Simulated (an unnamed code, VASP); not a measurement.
# TlSe: VASP beside the unnamed code

Aim: how closely do two programs agree when they are given the same cell, functional and k mesh? The cell is taken from a series of runs on this material, whose earlier steps may have relaxed, scaled, displaced or heated it; both programs get it as it stands.

Program: the unnamed code. Level of theory: plane waves, with VASP 6.6.1 beside it; LDA. Results are calculated unless marked as measured.

## Step 1: The structure

It takes space group I4/mcm (No. 140, tetragonal). Conventional cell: a = 8.020 Å, b = 8.020 Å, c = 6.971 Å, α = 90.00°, β = 90.00°, γ = 90.00°. Nearest to Tl lie 8 Se at 3.43 Å and 2 Tl at 3.49 Å. Nearest to Tl lie 4 Se at 2.67 Å. Se has 6 Tl at 2.67 to 3.43 Å nearest. Farther neighbours and most contacts between anions are not listed.

As a file:

```
Tl Se
1.0
    -4.01000    4.01000    3.48550
     4.01000   -4.01000    3.48550
     4.01000    4.01000   -3.48550
Tl Se
4 4
Direct
  0.25000 0.25000 0.00000
  0.75000 0.75000 0.00000
  0.75000 0.25000 0.50000
  0.25000 0.75000 0.50000
  0.67840 0.17840 0.85680
  0.17840 0.32160 0.50000
  0.32160 0.82160 0.14320
  0.82160 0.67840 0.50000
```

## Step 2: VASP: single point, LDA

With cell and atoms fixed, the geometry can't cause a difference; cores, projectors, grids and the points listed under the comparison can.

Lines of VASP's logs that name or quote its potential files are left out.

Input file INCAR:

```
SYSTEM = TlSe
PREC = Accurate
ENCUT = 400
EDIFF = 1E-06
NELM = 120
ISMEAR = 0
SIGMA = 0.01
LREAL = .FALSE.
ALGO = Normal
GGA = PW92
NBANDS = 47
LORBIT = 11
LWAVE = .FALSE.
LCHARG = .FALSE.
ISIF = 2
LASPH = .TRUE.
GGA_COMPAT = .FALSE.
EFERMI = MIDGAP
KPAR = 2
```

Input file POSCAR:

```
TlSe
1.0
   -4.0100000000      4.0100000000      3.4855000000
    4.0100000000     -4.0100000000      3.4855000000
    4.0100000000      4.0100000000     -3.4855000000
Tl Se
4 4
Direct
    0.2500000000      0.2500000000      0.0000000000
    0.7500000000      0.7500000000      0.0000000000
    0.7500000000      0.2500000000      0.5000000000
    0.2500000000      0.7500000000      0.5000000000
    0.6784000000      0.1784000000      0.8568000000
    0.1784000000      0.3216000000      0.5000000000
    0.3216000000      0.8216000000      0.1432000000
    0.8216000000      0.6784000000      0.5000000000
```

Input file KPOINTS:

```
Automatic mesh
0
Gamma
4 4 4
0 0 0
```

PAW data sets: Tl_d and Se (LDA family, release 64).

Started as:

```console
mpirun -np 2 vasp_std
```

Numbers of over 12 decimals in the logs are rounded to 6 here.

What it wrote:

```text
[banner, memory and clock lines left out]
running    2 mpi-ranks, on    1 nodes
 distrk:  each k-point on    1 cores,    2 groups
 distr:  one band on    1 cores,    1 groups

 POSCAR found type information on POSCAR TlSe
 POSCAR found :  2 types and       8 ions
|                                                                             |
|               ----> ADVICE to this user running VASP <----                  |
|                                                                             |
|     You enforced a specific xc type in the INCAR file but a different       |
|     [... a line on the potential file left out ...]
|     I HOPE YOU KNOW WHAT YOU ARE DOING!                                     |
|                                                                             |

 LDA part: xc-table for (Slater(with rela. corr.)+PW92), standard interpolation
 POSCAR, INCAR and KPOINTS ok, starting setup
 FFT: planning ... GRIDC
 FFT: planning ... GRID_SOFT
 FFT: planning ... GRID
 WAVECAR not read
 entering main loop
       N       E                     dE             d eps       ncg     rms          rms(c)
DAV:   1     0.380378213256E+03    0.38038E+03   -0.32799E+04  1230   0.119E+03
DAV:   2    -0.106076997186E+02   -0.39099E+03   -0.38149E+03  1428   0.270E+02
DAV:   3    -0.308440284426E+02   -0.20236E+02   -0.20048E+02  1432   0.527E+01
DAV:   4    -0.311050303235E+02   -0.26100E+00   -0.26036E+00  1378   0.623E+00
DAV:   5    -0.311086224724E+02   -0.35921E-02   -0.35917E-02  1415   0.716E-01    0.128E+01
DAV:   6    -0.302139359155E+02    0.89469E+00   -0.16283E+00  1328   0.675E+00    0.890E+00
DAV:   7    -0.301557355169E+02    0.58200E-01   -0.79472E-01  1410   0.337E+00    0.270E+00
DAV:   8    -0.301385621970E+02    0.17173E-01   -0.14484E-01  1335   0.212E+00    0.353E-01
DAV:   9    -0.301376433027E+02    0.91889E-03   -0.12802E-02  1320   0.577E-01    0.871E-02
DAV:  10    -0.301376456158E+02   -0.23131E-05   -0.11680E-03  1376   0.174E-01    0.471E-02
DAV:  11    -0.301376277362E+02    0.17880E-04   -0.19425E-04  1335   0.691E-02    0.181E-02
DAV:  12    -0.301376263159E+02    0.14203E-05   -0.16780E-05  1332   0.216E-02    0.558E-03
DAV:  13    -0.301376264827E+02   -0.16681E-06   -0.21781E-06   962   0.937E-03
   1 F= -.30137626E+02 E0= -.30137626E+02  d E =-.483479-164
```

From OUTCAR (step 2):

```text
ion  position               nearest neighbor table
   1  0.250  0.250  0.000-   7 3.43   5 3.43   6 3.43   6 3.43   8 3.43   8 3.43   7 3.43   5 3.43
                             2 3.49   2 3.49   3 4.01   4 4.01   3 4.01   4 4.01
   2  0.750  0.750  0.000-   7 3.43   5 3.43   8 3.43   8 3.43   6 3.43   6 3.43   5 3.43   7 3.43
                             1 3.49   1 3.49   3 4.01   4 4.01   4 4.01   3 4.01
   3  0.750  0.250  0.500-   5 2.67   7 2.67   6 2.67   8 2.67   4 3.49   4 3.49   1 4.01   2 4.01
                             1 4.01   2 4.01
   4  0.250  0.750  0.500-   7 2.67   5 2.67   6 2.67   8 2.67   3 3.49   3 3.49   1 4.01   1 4.01
                             2 4.01   2 4.01
   5  0.678  0.178  0.857-   3 2.67   4 2.67   1 3.43   2 3.43   1 3.43   2 3.43
   6  0.178  0.322  0.500-   3 2.67   4 2.67   2 3.43   1 3.43   1 3.43   2 3.43
   7  0.322  0.822  0.143-   4 2.67   3 2.67   1 3.43   2 3.43   1 3.43   2 3.43
   8  0.822  0.678  0.500-   3 2.67   4 2.67   1 3.43   2 3.43   2 3.43   1 3.43

  LATTYP: Found a body centered tetragonal cell.
 ALAT       =     8.0200000000
 C/A-ratio  =     0.8692019950

 Subroutine GETGRP returns: Found 16 space group operations
 (whereof  8 operations were pure point group operations)

The static configuration has the point symmetry C_4h.
 The point group associated with its full space group is D_4h.

 Found     13 irreducible k-points:

   k-points           NKPTS =     13   k-points in BZ     NKDIM =     13   number of bands    NBANDS=     47

   dimension x,y,z NGX =    48 NGY =   48 NGZ =   48
   dimension x,y,z NGXF=    96 NGYF=   96 NGZF=   96

   ENCUT  =  400.0 eV  29.40 Ry    5.42 a.u.  10.86 10.86 10.86*2*pi/ulx,y,z

   NELECT =      76.0000    total number of electrons

 k-points in reciprocal lattice and weights: Automatic mesh
   0.00000000  0.00000000  0.00000000       0.016
   0.25000000  0.00000000  0.00000000       0.125
   0.50000000  0.00000000  0.00000000       0.062
   0.25000000  0.25000000  0.00000000       0.125
   0.50000000  0.25000000  0.00000000       0.250
  -0.25000000  0.25000000  0.00000000       0.062
   0.50000000  0.50000000  0.00000000       0.031
   0.25000000  0.25000000  0.25000000       0.031
  -0.25000000  0.25000000  0.25000000       0.062
   0.50000000  0.50000000  0.25000000       0.062
  -0.25000000  0.50000000  0.25000000       0.125
  -0.25000000 -0.25000000  0.25000000       0.031
   0.50000000  0.50000000  0.50000000       0.016

 average (electrostatic) potential at core
       1 -84.8297       2 -84.8297       3 -85.3628       4 -85.3628       5 -59.9334
       6 -59.9334       7 -59.9334       8 -59.9334

 E-fermi :   4.5330

 k-point     1 :       0.0000    0.0000    0.0000
  band No.  band energies     occupation
    ...
     34       1.1325      2.00000
     35       3.0014      2.00000
     36       3.0014      2.00000
     37       3.0605      2.00000
     38       3.3296      2.00000
     39       5.2895      0.00000
     40       5.9721      0.00000
     41       7.3147      0.00000
     42       8.2683      0.00000
     43       8.2683      0.00000
    ...

 k-point     2 :       0.2500    0.0000    0.0000
  band No.  band energies     occupation
    ...
     34       2.4651      2.00000
     35       2.4806      2.00000
     36       2.9466      2.00000
     37       3.0395      2.00000
     38       3.3846      2.00000
     39       5.2764      0.00000
     40       5.5829      0.00000
     41       6.8790      0.00000
     42       7.6881      0.00000
     43       7.9565      0.00000
    ...

 k-point     3 :       0.5000    0.0000    0.0000
  band No.  band energies     occupation
    ...
     34       2.3510      2.00000
     35       2.8077      2.00000
     36       2.8077      2.00000
     37       3.1458      2.00000
     38       3.1458      2.00000
     39       5.2457      0.00000
     40       5.2457      0.00000
     41       7.0826      0.00000
     42       7.0826      0.00000
     43       7.3909      0.00000
    ...

  Total       -1.9020861     -1.9020861     -1.8979640      0.0000000      0.0000000      0.0000000
  in kB      -13.5933634    -13.5933634    -13.5639049      0.0000000      0.0000000      0.0000000
  external PRESSURE =     -13.5835439 kB  Pullay stress =       0.0000000 kB

  energy-cutoff  :      400.00
  volume of cell :      224.19
      direct lattice vectors                 reciprocal lattice vectors
    -4.010000000  4.010000000  3.485500000     0.000000000  0.124688279  0.143451442
     4.010000000 -4.010000000  3.485500000     0.124688279  0.000000000  0.143451442
     4.010000000  4.010000000 -3.485500000     0.124688279  0.124688279  0.000000000

 POSITION                                       TOTAL-FORCE (eV/Angst)
 -----------------------------------------------------------------------------------
      0.00000      0.00000      1.74275        -0.000000      0.000000     -0.000000
      0.00000      0.00000      5.22825        -0.000000      0.000000     -0.000000
      0.00000      4.01000      1.74275        -0.000000      0.000000     -0.000000
      4.01000      0.00000      1.74275        -0.000000      0.000000     -0.000000
      1.43077      5.44077      0.00000         0.107041      0.107041     -0.000000
      2.57923      1.43077      0.00000        -0.107041      0.107041     -0.000000
      2.57923     -1.43077      3.48550        -0.107041     -0.107041      0.000000
      1.43077      2.57923      3.48550         0.107041     -0.107041      0.000000
 -----------------------------------------------------------------------------------
    total drift:                                0.000000      0.000000      0.000000

  FREE ENERGIE OF THE ION-ELECTRON SYSTEM (eV)
  ---------------------------------------------------
  free  energy   TOTEN  =       -30.1376264827 eV

  energy  without entropy=      -30.1376264827  energy(sigma->0) =      -30.13762648

 total charge
# of ion       s       p       d       tot
------------------------------------------
    1        1.280   0.194   9.655  11.129
    2        1.280   0.194   9.655  11.129
    3        0.987   0.570   9.709  11.266
    4        0.987   0.570   9.709  11.266
    5        1.483   2.280   0.021   3.783
    6        1.483   2.280   0.021   3.783
    7        1.483   2.280   0.021   3.783
    8        1.483   2.280   0.021   3.783
--------------------------------------------------
tot         10.467  10.646  38.810  59.923

[... 3 further parts left out ...]
```

The run ends at a pressure of -1.36 GPa, with forces up to 0.15 eV/Å.

## Step 3: unnamed code: single point, LDA

The unnamed code runs on its PAW soft_1 files.

The same cell, functional (in two slightly different forms) and mesh now go to the unnamed code, which takes its cutoff from its data sets.

Input file input.yaml:

```yaml
crystal:
  lattice:
    - [-4.01, 4.01, 3.4855]
    - [4.01, -4.01, 3.4855]
    - [4.01, 4.01, -3.4855]
  atoms:
    - { symbol: Tl, position: [0.25, 0.25, 0.0] }
    - { symbol: Tl, position: [0.75, 0.75, 0.0] }
    - { symbol: Tl, position: [0.75, 0.25, 0.5] }
    - { symbol: Tl, position: [0.25, 0.75, 0.5] }
    - { symbol: Se, position: [0.6784, 0.1784, 0.8568] }
    - { symbol: Se, position: [0.1784, 0.3216, 0.5] }
    - { symbol: Se, position: [0.3216, 0.8216, 0.1432] }
    - { symbol: Se, position: [0.8216, 0.6784, 0.5] }
kpoints:
  mp_grid: { grid: [4, 4, 4] }
  band_path:
    path:
      - [[0.0, 0.0, 0.0], [0.0, 0.0, 0.5], [-0.5, 0.5, 0.5], [0.0, 0.0, 0.0], [0.43887803, 0.43887803, -0.43887803], [0.25, 0.25, 0.25], [0.0, 0.5, 0.0], [-0.43887803, 0.56112197, 0.43887803], [-0.5, 0.5, 0.5]]
      - [[0.0, 0.0, 0.5], [0.25, 0.25, 0.25]]
    npoints: 6
scf:
  occupations: { method: fixed }
  n_extra_bands: 12
hamiltonian:
  xc: lda
  pseudopotentials: { kind: paw, paw: { folder: soft_1 }, xc_functional: pbe }
output:
  optics:
    e_range: [0, 8]
    de: 0.025
    sigma: 0.1
    nscf_kmesh: { grid: [6, 6, 6] }
    kdotp_interpolation: "on"
    bands: { spectra_wanted_up_to: 8 }
  write_bands: true
```

Started as:

```console
dft run input.yaml --threads 4 --pin off --max-ram 16384MiB --backend cpu --events-out ev --progress --plain --runs-dir out
```

What it wrote:

```text
scf.n_extra_bands = 12 over 58 filled bands (N_el = 116.0): the run solves 70 bands
Engine: dft, x86_64-unknown-linux-gnu
Pseudopotentials: kind: paw
Pseudopotential: Tl, paw, valence charge 13, recommended cutoff 420 eV (normal), soft_1/Tl.paw
Pseudopotential: Se, paw, valence charge 16, recommended cutoff 420 eV (normal), soft_1/Se.paw
Functional definition: SPW92
  exchange = slater_x
  correlation = pw_c
Crystal: 8 atoms, lattice volume = 224.189 Å³
Basis set: ecut = 420 eV, 4351 PW (Γ)
Bands: 70, of which v1, the nominal top of the filled ones, is band 58 counted from 1 (57 counted from 0)
Symmetry: 16 space group operations
Space group: I4/mcm (ITA 140), of the structure as read, at distance tolerance 6.1e-5 Å
k-points: 13 of 64
Non-local potential: Tl, projectors of the file, l = 0: 2, l = 1: 2, l = 2: 2, l = 3: 1
Non-local potential: Se, projectors of the file, l = 0: 2, l = 1: 2, l = 2: 3, l = 3: 1
PAW form: soft (Blöchl's): semilocal exchange-correlation on the pseudo side does not see the compensation charge
PAW frozen core: Tl, regenerated for the run's functional, and the local potential with it (the file was generated under x = pbe(κ = 0.804, μ = 0.219515), c = pbe(β = 0.066725))
PAW frozen core: Se, regenerated for the run's functional, and the local potential with it (the file was generated under x = pbe(κ = 0.804, μ = 0.219515), c = pbe(β = 0.066725))
PAW one-centre angular grid: Tl, 590 points (default); XC on 64 Gauss nodes
PAW one-centre angular grid: Se, 590 points (default); XC on 64 Gauss nodes
Initial density: superposition of atomic densities (chi_scale 0.1, normalization cell, long waves kept (reshape's long-wave potential 0.02 eV rms))
Initial wavefunctions: pseudopotential atomic-orbital guess
Functional: x = slater, c = lda
SCF iter   1: F=—  HF=-66129.848857 eV  |F-HF|=—  |Δ(HF+E_count)|=         —  Δρ=3.87e-2  dr2=5.87e0  ethr=3.10e-3  ⟨swp⟩=5.0  Hψ=3066  notcnv=0  defer=120
preconditioner: auto → Resta (q_TF=auto, 2.445 Å⁻¹)  ε∞=4.0  [insulator: Δε(μ)=0.194 eV  Ē_g=12.464 eV  n_scr=54 (ndim 8)  ℏωp=21.6 eV  f_vac=0.000  ε∞_Penn≈4.0]
SCF iter   2: F=—  HF=-66127.969779 eV  |F-HF|=—  |Δ(HF+E_count)|=    1.88e0  Δρ=1.64e-2  dr2=7.23e-1  ethr=3.10e-3  ⟨swp⟩=3.2  Hψ=1863  notcnv=0  defer=126
SCF iter   3: F=—  HF=-66127.627598 eV  |F-HF|=—  |Δ(HF+E_count)|=   3.42e-1  Δρ=5.69e-3  dr2=7.18e-2  ethr=6.23e-4  ⟨swp⟩=3.0  Hψ=1651  notcnv=0  defer=129
SCF iter   4: F=—  HF=-66127.598382 eV  |F-HF|=—  |Δ(HF+E_count)|=   2.92e-2  Δρ=1.27e-3  dr2=6.43e-3  ethr=6.19e-5  ⟨swp⟩=2.3  Hψ=1582  notcnv=0  defer=130
SCF iter   5: F=—  HF=-66127.596819 eV  |F-HF|=—  |Δ(HF+E_count)|=   1.56e-3  Δρ=4.13e-4  dr2=5.54e-4  ethr=5.54e-6  ⟨swp⟩=2.0  Hψ=1605  notcnv=0  defer=130
SCF iter   6: F=—  HF=-66127.596693 eV  |F-HF|=—  |Δ(HF+E_count)|=   1.26e-4  Δρ=8.38e-5  dr2=2.42e-5  ethr=4.78e-7  ⟨swp⟩=2.0  Hψ=1560  notcnv=0  defer=130
SCF iter   7: F=—  HF=-66127.596690 eV  |F-HF|=—  |Δ(HF+E_count)|=   2.75e-6  Δρ=1.99e-5  dr2=9.48e-7  ethr=2.09e-8  ⟨swp⟩=2.5  Hψ=1547  notcnv=0  defer=82
SCF iter   8: F=—  HF=-66127.596667 eV  |F-HF|=—  |Δ(HF+E_count)|=   2.35e-5  Δρ=5.02e-6  dr2=7.17e-8  ethr=8.17e-10  ⟨swp⟩=2.0  Hψ=1598  notcnv=0  defer=78
SCF iter   9: F=—  HF=-66127.596667 eV  |F-HF|=—  |Δ(HF+E_count)|=   1.29e-8  Δρ=1.10e-6  dr2=2.45e-9  ethr=6.18e-11  ⟨swp⟩=2.2  Hψ=1493  notcnv=0  defer=78
SCF iter  10: F=—  HF=-66127.596667 eV  |F-HF|=—  |Δ(HF+E_count)|=  1.31e-10  Δρ=3.26e-7  dr2=3.13e-10  ethr=2.11e-12  ⟨swp⟩=2.0  Hψ=1586  notcnv=0  defer=78
SCF iter  11: F=-66127.596667 eV  HF=-66127.596667 eV  |F-HF|=0.00e0  |Δ(HF+E_count)|=  4.37e-11  Δρ=5.41e-8  dr2=6.42e-12  ethr=1.00e-12  ⟨swp⟩=8.5  Hψ=4200  notcnv=0
SCF 1 converged in 11 iterations: F = -66127.596667 eV  dr2 = 6.42e-12
  greatest PAW one-centre occupation: 1.000 electrons in one spin orbital (limit 2), on the Se atom at site 7 (counted from 0), in its partial waves of l = 2
NSCF: frozen V_eff on 56 k-points
NSCF: frozen V_eff on 30 k-points
[...]
output.optics: what the bands over the 97 summed would add to eps1, eps2 and the energy-loss function is held between a lower and an upper bound (8 Lanczos steps). eps1, eps2 and their loss function (loss_summed_bands) are given on every row as the summed bands alone make them. Along an axis, on a row where the two bounds hold the loss function to about 1 % of the greater of itself and 0.5 % of |1/eps|, its cell (loss_completed) is given, with the completed eps1 and eps2 that it is formed of (a cell that is left empty reads nan in the table and null in the record). The two bounds hold it so along every axis on all 321 rows up to 8.000 eV. [rest of the remark cut]
SCF converged after 11 iterations
Free energy (F): -66127.596667 eV
Harris-Foulkes:  -66127.596667 eV  (|F-HF|=0.00e0)
Internal energy: -66127.596667 eV  (E = F + TS)
E sigma→0 (E₀):  -66127.596667 eV
Fermi energy:    8.053193 eV
--- Per-component energies (eV) ---
  E_band       = -1610.011480
  E_kinetic    = 1511.666115
  E_local      = -14490.569193  (includes V_loc(G=0)·N_el)
  E_nonlocal   = -122.503778
  E_hartree    = 7050.582811
  E_xc         = -1072.910703
  E_vxc        = -853.402732  (∫ρ·V_xc dr)
  E_paw        = -47742.533361  (= ΣΔE_a)
  E_vpaw       = -1756.365810  (= ΣTr[D̂ρ^β])
  E_aug_tail   = -0.001650  (compensation charges beyond the density's cutoff)
  E_ewald      = -11269.630583
  E_core_change = 8.303675  (= ΣΔE_core)
  E_smearing   = -0.000000  (= −TS)
  E_closure    = 0.000000  (closes the sum)
  Σ components = -66127.596667   (vs F -66127.596667, Δ=0.00e0)
--- Band table (eV; the first three rows and the last of 13) ---
  k-point 0: bands = [... 54 lower, 6.7378, 6.7378, 6.7983, 7.0676, 9.0100, 9.6843, 11.0491, 12.0075, ... 8 higher]
  k-point 1: bands = [... 54 lower, 6.1713, 6.7328, 7.1329, 7.1833, 8.8039, 9.2971, 10.2994, 11.6403, ... 8 higher]
  k-point 2: bands = [... 54 lower, 6.3679, 6.6238, 6.6881, 7.2673, 8.7777, 9.1352, 9.6578, 10.4132, ... 8 higher]
  k-point 12: bands = [... 54 lower, 6.4990, 6.4990, 7.0258, 8.0532, 8.5001, 9.2557, 10.0710, 10.1979, ... 8 higher]
```

Run time: 3 min. Hardware: 4 threads of Intel Xeon 6975P-C (Granite Rapids), shared host; peak memory 2.5 GiB.

In the SCF lines HF is the Harris–Foulkes energy and dr2 the Hartree energy of the density residual, in eV; the loop may stop once dr2 is under the threshold and the program's other checks hold. Hψ counts applications of the Hamiltonian.

## Step 4: Comparison

Known differences besides the potentials themselves: fixed occupations in the unnamed code, narrow Gaussian smearing in VASP; the data sets hold 116 valence electrons in the unnamed code (on its PAW soft_1 files) and 76 in VASP; the cutoff is 420 eV in the unnamed code and 400 eV in VASP; VASP's log shows a relativistic correction to its local exchange, the unnamed code's none. Total energies have different zeros and are not compared.

The two programs side by side:

| quantity | unnamed code | VASP | difference |
| --- | --- | --- | --- |
| gap on the k mesh (eV) | 0.387 | 0.385 | +0.003 |

A gap on the mesh is an upper bound, since the band edges may lie between its points; neither run holds spin-orbit coupling, which can move the band edges of a compound of Tl.

## Step 5: What came out

```json
{
 "difference in gap on the k mesh (single point, LDA)": "0.0026 eV"
}
```

The difference in gap on the k mesh is 0.0026 eV (single point, LDA), within the 0.08 eV picked in this series as the mark of a large difference. The data sets hold unlike numbers of valence electrons (116 in the unnamed code and 76 in VASP), so part of the differences may come from the potentials. Such differences can come from data sets, numerical settings and the points named under the comparisons, not from the functional's error against experiment.

[Lines on the potential files, build, host, timing and source positions are cut from VASP's logs without a mark.]

[Logs are printed without paths, hosts, clocks, repeated set-up lines and the standing remarks that a program may print on its own settings, such as how far it seeks lower states.]

[Hosts, paths, dates, database ids (printed as entryN), source tags and the programs' standing remarks are cut or masked in the printed files.]

[VASP runs that did not converge can be left out without a line of their own.]
